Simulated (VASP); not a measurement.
# CaZn (P4mm) in VASP: further runs

CaZn is run at these levels: PBEsol; tasks: single point.

Program: VASP 6.6.1. These are calculated values, not measurements. Logs are shortened: lines on timing, memory, paths and dates and some standing lists are left out, and cuts for length are marked.

### Step 1. The cell of the first run

The structure is tetragonal, space group P4mm (No. 99). The conventional cell has a = 3.649 Å, b = 3.649 Å, c = 3.649 Å, α = 90.00°, β = 90.00°, γ = 90.00°. Within 4.0 Å of Ca (site symmetry 4mm) lie 8 Zn at 3.04 to 3.29 Å and 6 Ca at 3.65 Å. Within 4.0 Å of Zn (site symmetry 4mm) lie 8 Ca at 3.04 to 3.29 Å and 6 Zn at 3.65 Å.

### Step 2. Single point, PBEsol (one atom moved)

File INCAR:

```
SYSTEM = CaZn
ALGO     = Fast           ! electronic algorithm
EDIFF    = 1E-6           ! SCF threshold, eV
ENCUT    = 520            ! plane-wave cutoff, eV
GGA      = PS             ! functional
ISIF     = 2              ! what is computed and relaxed
ISMEAR   = 0              ! smearing method
LASPH    = .TRUE.         ! aspherical terms in the spheres
LCHARG   = .FALSE.        ! write CHGCAR
LREAL    = .FALSE.        ! projectors in reciprocal space
LWAVE    = .FALSE.        ! write WAVECAR
NBANDS   = 18             ! bands
NELM     = 80             ! most SCF steps
PREC     = Accurate       ! precision mode
SIGMA    = 0.1            ! smearing width, eV
```

File KPOINTS:

```
k-points
0
G
  10 10 10
  0 0 0
```

File POSCAR:

```
CaZn
1.0
    3.6486837200      0.0000000000      0.0000000000
    0.0000000000      3.6486837200      0.0000000000
    0.0000000000      0.0000000000      3.6486837200
Ca Zn
1 1
Direct
    0.0000000000      0.0000000000      0.0000000000
    0.5000000000      0.5000000000      0.5616660739
```

Potentials or basis: VASP PAW PBE potentials, release 64 (Ca_sv, Zn).

The run is started by

```sh
cat potpaw_PBE.64/Ca_sv/POTCAR potpaw_PBE.64/Zn/POTCAR > POTCAR
mpirun -np 1 vasp_std > vasp.out
```

OUTCAR:

```text
SYSTEM = CaZn
   EDIFF = 1E-6
   ENCUT = 520
   GGA = PS
   ISIF = 2
   ISMEAR = 0
   LASPH = .TRUE.
   LREAL = .FALSE.
   NELM = 80
   PREC = Accurate

 ion  position               nearest neighbor table
   1  0.000  0.000  0.000-   2 3.04   2 3.04   2 3.04   2 3.04
   2  0.500  0.500  0.562-   1 3.04   1 3.04   1 3.04   1 3.04

  LATTYP: Found a simple cubic cell.
 ALAT       =     3.6486837200

  Lattice vectors:

 A1 = (   3.6486837200,   0.0000000000,   0.0000000000)
 A2 = (   0.0000000000,   3.6486837200,   0.0000000000)
 A3 = (   0.0000000000,   0.0000000000,   3.6486837200)

Analysis of symmetry for initial positions (statically):
=====================================================================
 Subroutine PRICEL returns:
 Original cell was already a primitive cell.

 Routine SETGRP: Setting up the symmetry group for a
 simple cubic supercell.

 Subroutine GETGRP returns: Found  8 space group operations
 (whereof  8 operations were pure point group operations)
 out of a pool of 48 trial point group operations.

The static configuration has the point symmetry C_4v.

Analysis of symmetry for dynamics (positions and initial velocities):
=====================================================================
 Subroutine PRICEL returns:
 Original cell was already a primitive cell.

 Routine SETGRP: Setting up the symmetry group for a
 simple cubic supercell.

 Subroutine GETGRP returns: Found  8 space group operations
 (whereof  8 operations were pure point group operations)
 out of a pool of 48 trial point group operations.

The dynamic configuration has the point symmetry C_4v.

 Subroutine INISYM returns: Found  8 space group operations
 (whereof  8 operations are pure point group operations),
 and found     1 'primitive' translations

----------------------------------------------------------------------------------------

                                     Primitive cell

  volume of cell :      48.5745

  direct lattice vectors                    reciprocal lattice vectors
     3.648683720  0.000000000  0.000000000     0.274071440  0.000000000  0.000000000
     0.000000000  3.648683720  0.000000000     0.000000000  0.274071440  0.000000000
     0.000000000  0.000000000  3.648683720     0.000000000  0.000000000  0.274071440

  length of vectors
     3.648683720  3.648683720  3.648683720     0.274071440  0.274071440  0.274071440

  position of ions in fractional coordinates (direct lattice)
     0.000000000  0.000000000  0.000000000
     0.500000000  0.500000000  0.561666074

  ion indices of the primitive-cell ions
   primitive index   ion index
                 1           1
                 2           2

----------------------------------------------------------------------------------------

 KPOINTS: k-points

Automatic generation of k-mesh.
 Grid dimensions read from file:
 generate k-points for:   10   10   10

 Generating k-lattice:

  Cartesian coordinates                     Fractional coordinates (reciprocal lattice)
     0.027407144  0.000000000  0.000000000     0.100000000  0.000000000  0.000000000
     0.000000000  0.027407144  0.000000000     0.000000000  0.100000000  0.000000000
     0.000000000  0.000000000  0.027407144     0.000000000  0.000000000  0.100000000

  Length of vectors
     0.027407144  0.027407144  0.027407144

  Shift w.r.t. Gamma in fractional coordinates (k-lattice)
     0.000000000  0.000000000  0.000000000

 Subroutine IBZKPT returns following result:
 ===========================================

 Found    126 irreducible k-points:

 Following reciprocal coordinates:
            Coordinates               Weight
  0.000000  0.000000  0.000000      1.000000
  0.100000  0.000000  0.000000      4.000000
  0.000000  0.000000  0.100000      2.000000
  0.200000  0.000000  0.000000      4.000000
  0.000000  0.000000  0.200000      2.000000
  0.300000  0.000000  0.000000      4.000000
[... 16 lines left out ...]
  0.500000  0.100000  0.000000      4.000000
  0.000000  0.500000  0.100000      4.000000
 [... further k-points ...]
   k-points           NKPTS =    126   k-points in BZ     NKDIM =    126   number of bands    NBANDS=     18
   number of dos      NEDOS =    301   number of ions     NIONS =      2
   total plane-waves  NPLWV =  21952
   dimension x,y,z NGX =    28 NGY =   28 NGZ =   28
   dimension x,y,z NGXF=    56 NGYF=   56 NGZF=   56
   ions per type =               1   1
   NGX,Y,Z   is equivalent  to a cutoff of  12.76, 12.76, 12.76 a.u.
   NGXF,Y,Z  is equivalent  to a cutoff of  25.52, 25.52, 25.52 a.u.
 SYSTEM =  CaZn
   PREC   = accura    normal or accurate (medium, high low for compatibility)
   ISTART =      0    job   : 0-new  1-cont  2-samecut
   ICHARG =      2    charge: 1-file 2-atom 10-const
   ISPIN  =      1    spin polarized calculation?
   LNONCOLLINEAR =      F non collinear calculations
   LSORBIT =      F    spin-orbit coupling
   LASPH  =      T    aspherical Exc in radial PAW
   ENCUT  =  520.0 eV  38.22 Ry    6.18 a.u.   6.78  6.78  6.78*2*pi/ulx,y,z
   NELM   =     80;   NELMIN=  2; NELMDL= -5     # of ELM steps
   EDIFF  = 0.1E-05   stopping-criterion for ELM
   LREAL  =      F    real-space projection
   EDIFFG = 0.1E-04   stopping-criterion for IOM
   NSW    =      0    number of steps for IOM
   IBRION =     -1    ionic relax: 0-MD 1-quasi-New 2-CG
   NFREE  =      0    steps in history (QN), initial steepest desc. (CG)
   ISIF   =      2    stress and relaxation
   ISYM   =      2    0-nonsym 1-usesym 2-fastsym
   POTIM  = 0.5000    time-step for ionic-motion
   TEBEG  =    0.0;   TEEND  =   0.0 temperature during run
   PSTRESS=    0.0 pullay stress
   NELECT =      22.0000    total number of electrons
   NUPDOWN=      -1.0000    fix difference up-down
   EMIN   =  10.00;   EMAX   =-10.00  energy-range for DOS
   EFERMI =   0.00;   METHOD = LEGACY
   ISMEAR =     0;   SIGMA  =   0.10  broadening in eV -4-tet -1-fermi 0-gaus
   EFERMI_NEDOS =   21; number of points for ismear=-14 and -15
   IALGO  =     68    algorithm
   IMIX   =      4    mixing-type and parameters
     AMIX     =   0.40;   BMIX     =  1.00
     AMIX_MAG =   1.60;   BMIX_MAG =  1.00
  volume/ion in A,a.u.               =      24.29       163.90
  Fermi-wavevector in a.u.,A,eV,Ry     =   1.257225  2.375810 21.505552  1.580613
  Thomas-Fermi vector in A             =   2.390894
   LORBIT       =      0    0 simple, 1 ext, 2 COOP (PROOUT), +10 PAW based schemes
   GGA     = PS    functional components
   LHFCALC =     F    Hartree Fock is set to
   AEXX    =    0.0000 exact exchange contribution
   IVDW    =     0    specifies the selected vdW correction
   LEPSILON=     F    determine dielectric tensor
   LRPA    =     F    only Hartree local field effects (RPA)
 non-spin polarized calculation
 RMM-DIIS sequential band-by-band and
 Gauss-broadening in eV      SIGMA  =   0.10
  energy-cutoff  :      520.00
  volume of cell :       48.57
 maximum number of plane-waves:      1357
 NGX is ok and might be reduce to    28
   NGX = 13   NGY = 13   NGZ = 13

 number of electron      21.9999999 magnetization

 Free energy of the ion-electron system (eV)
  ---------------------------------------------------
  ext. energy  EPLUGINS =         0.00000000
  ---------------------------------------------------
  free energy    TOTEN  =        -4.08714173 eV

  energy without entropy =       -4.08086814  energy(sigma->0) =       -4.08400494

 E-fermi :   2.3778     XC(G=0):  -9.6162

 val. band max:        2.3701765633   @ k =   0.3000   0.2000   0.2000
 cond. band min:       2.4308312885   @ k =   0.1000   0.5000   0.4000
 fundamental gap:      0.0606547252
 Fermi energy:         2.3777848286

 k-point     1 :       0.0000    0.0000    0.0000
  band No.  band energies     occupation
      1     -38.3776      2.00000
      2     -19.4174      2.00000
      3     -19.4164      2.00000
      4     -19.4164      2.00000
      5      -4.6129      2.00000
      6      -4.6014      2.00000
[... 10 lines left out ...]
     17       7.3518      0.00000
     18       7.3518      0.00000

 k-point     2 :       0.1000    0.0000    0.0000
  band No.  band energies     occupation
      1     -38.3764      2.00000
      2     -19.4335      2.00000
      3     -19.4158      2.00000
      4     -19.4150      2.00000
      5      -4.6045      2.00000
      6      -4.5937      2.00000
[... 10 lines left out ...]
     17       7.9657      0.00000
     18       8.0409      0.00000

 k-point     3 :       0.0000    0.0000    0.1000
  band No.  band energies     occupation
      1     -38.3764      2.00000
      2     -19.4342      2.00000
      3     -19.4150      2.00000
      4     -19.4150      2.00000
      5      -4.6097      2.00000
      6      -4.5891      2.00000
[... 10 lines left out ...]
     17       7.9374      0.00000
     18       7.9374      0.00000

 k-point     4 :       0.2000    0.0000    0.0000
  band No.  band energies     occupation
      1     -38.3732      2.00000
      2     -19.4779      2.00000
      3     -19.4120      2.00000
      4     -19.4112      2.00000
      5      -4.5947      2.00000
      6      -4.5642      2.00000
[... 10 lines left out ...]
     17       8.8568      0.00000
     18       8.8978      0.00000

 k-point     5 :       0.0000    0.0000    0.2000
  band No.  band energies     occupation
      1     -38.3732      2.00000
      2     -19.4781      2.00000
      3     -19.4112      2.00000
      4     -19.4112      2.00000
      5      -4.6012      2.00000
      6      -4.5593      2.00000
[... 10 lines left out ...]
     17       8.8042      0.00000
     18       8.8046      0.00000

 k-point     6 :       0.3000    0.0000    0.0000
  band No.  band energies     occupation
      1     -38.3692      2.00000
      2     -19.5321      2.00000
      3     -19.4073      2.00000
      4     -19.4065      2.00000
      5      -4.5849      2.00000
      6      -4.5282      2.00000
[... 10 lines left out ...]
     17       9.7715      0.00000
     18       9.8522      0.00000

 k-point     7 :       0.0000    0.0000    0.3000
  band No.  band energies     occupation
      1     -38.3693      2.00000
      2     -19.5318      2.00000
      3     -19.4066      2.00000
      4     -19.4066      2.00000
      5      -4.5908      2.00000
      6      -4.5251      2.00000
[... 10 lines left out ...]
     17       9.7699      0.00000
     18       9.7700      0.00000

 k-point     8 :       0.4000    0.0000    0.0000
  band No.  band energies     occupation
      1     -38.3660      2.00000
      2     -19.5755      2.00000
      3     -19.4035      2.00000
      4     -19.4027      2.00000
      5      -4.5770      2.00000
      6      -4.5000      2.00000
[... 10 lines left out ...]
     17      10.2748      0.00000
     18      10.9427      0.00000
[... 229 lines left out ...]
     17       9.0928      0.00000
     18       9.9572      0.00000

 k-point    20 :       0.4000    0.1000    0.0000
  band No.  band energies     occupation
      1     -38.3648      2.00000
      2     -19.5730      2.00000
      3     -19.4186      2.00000
      4     -19.4020      2.00000
      5      -4.5685      2.00000
      6      -4.5067      2.00000
[... 10 lines left out ...]
     17       9.8371      0.00000
     18      10.3946      0.00000

 k-point    21 :       0.0000    0.4000    0.1000
  band No.  band energies     occupation
      1     -38.3648      2.00000
      2     -19.5730      2.00000
      3     -19.4192      2.00000
      4     -19.4012      2.00000
      5      -4.5704      2.00000
      6      -4.5012      2.00000
[... 10 lines left out ...]
     17       9.6687      0.00000
     18      10.9998      0.00000

 k-point    22 :       0.1000    0.0000    0.4000
  band No.  band energies     occupation
      1     -38.3649      2.00000
      2     -19.5722      2.00000
      3     -19.4187      2.00000
      4     -19.4013      2.00000
      5      -4.5746      2.00000
      6      -4.4989      2.00000
[... 10 lines left out ...]
     17       9.7912      0.00000
     18      10.8791      0.00000

 k-point    23 :       0.5000    0.1000    0.0000
  band No.  band energies     occupation
      1     -38.3636      2.00000
      2     -19.5893      2.00000
      3     -19.4170      2.00000
      4     -19.4005      2.00000
      5      -4.5657      2.00000
      6      -4.5103      2.00000
[... 10 lines left out ...]
     17      10.2099      0.00000
     18      10.3893      0.00000

 k-point    24 :       0.0000    0.5000    0.1000
  band No.  band energies     occupation
      1     -38.3636      2.00000
      2     -19.5893      2.00000
      3     -19.4176      2.00000
      4     -19.3997      2.00000
      5      -4.5674      2.00000
      6      -4.5055      2.00000
[... 10 lines left out ...]
     17       9.8905      0.00000
     18      11.1484      0.00000

 [... further k-points ...]
[... 5 lines left out ...]
  --------------------------------------------------------------------------------------
  -------------------------------------------------------------------------------------
  Total       -0.0567357     -0.0567357     -0.2222972      0.0000000      0.0000000      0.0000000
  in kB       -1.8713642     -1.8713642     -7.3322270      0.0000000      0.0000000      0.0000000
  external PRESSURE =      -3.6916518 kB  Pullay stress =       0.0000000 kB

 VOLUME and BASIS-vectors are now :
 -----------------------------------------------------------------------------
  energy-cutoff  :      520.00
  volume of cell :       48.57
      direct lattice vectors                 reciprocal lattice vectors
     3.648683720  0.000000000  0.000000000     0.274071440  0.000000000  0.000000000
     0.000000000  3.648683720  0.000000000     0.000000000  0.274071440  0.000000000
     0.000000000  0.000000000  3.648683720     0.000000000  0.000000000  0.274071440

 POSITION                                       TOTAL-FORCE (eV/Angst)
 -----------------------------------------------------------------------------------
      0.00000      0.00000      0.00000        -0.000000      0.000000      0.515603
      1.82434      1.82434      2.04934         0.000000     -0.000000     -0.515603
 -----------------------------------------------------------------------------------
    total drift:                                0.000000      0.000000     -0.001632

  FREE ENERGIE OF THE ION-ELECTRON SYSTEM (eV)
  ---------------------------------------------------
  free  energy   TOTEN  =        -4.0871417349 eV

  energy  without entropy=       -4.0808681418  energy(sigma->0) =       -4.08400494
```

It took 1.8 min on 1 thread of Intel Xeon Platinum 8259CL at 2.50GHz (Skylake/Cascade Lake), shared host; peak memory 0.24 GiB.

Results:

```yaml
Free_energy: -4.0871 eV
Pressure: -0.4 GPa
Largest_force: 0.516 eV/Å
Band_gap_on_the_k_mesh: zero (bands 11 and 12 overlap by 2.04 eV)
```

Forces on the atoms (eV/Å):
```
Ca   0.000  0.000  0.516
Zn   0.000  0.000 -0.516
```

Caveat: the cell differs from its parent crystal (one atom moved); the PAW data sets were made with another functional, which shifts forces and pressure a little.

[end of part 1 of 2]

The gap in the log of VASP goes by the Fermi energy; the results here count the filled bands.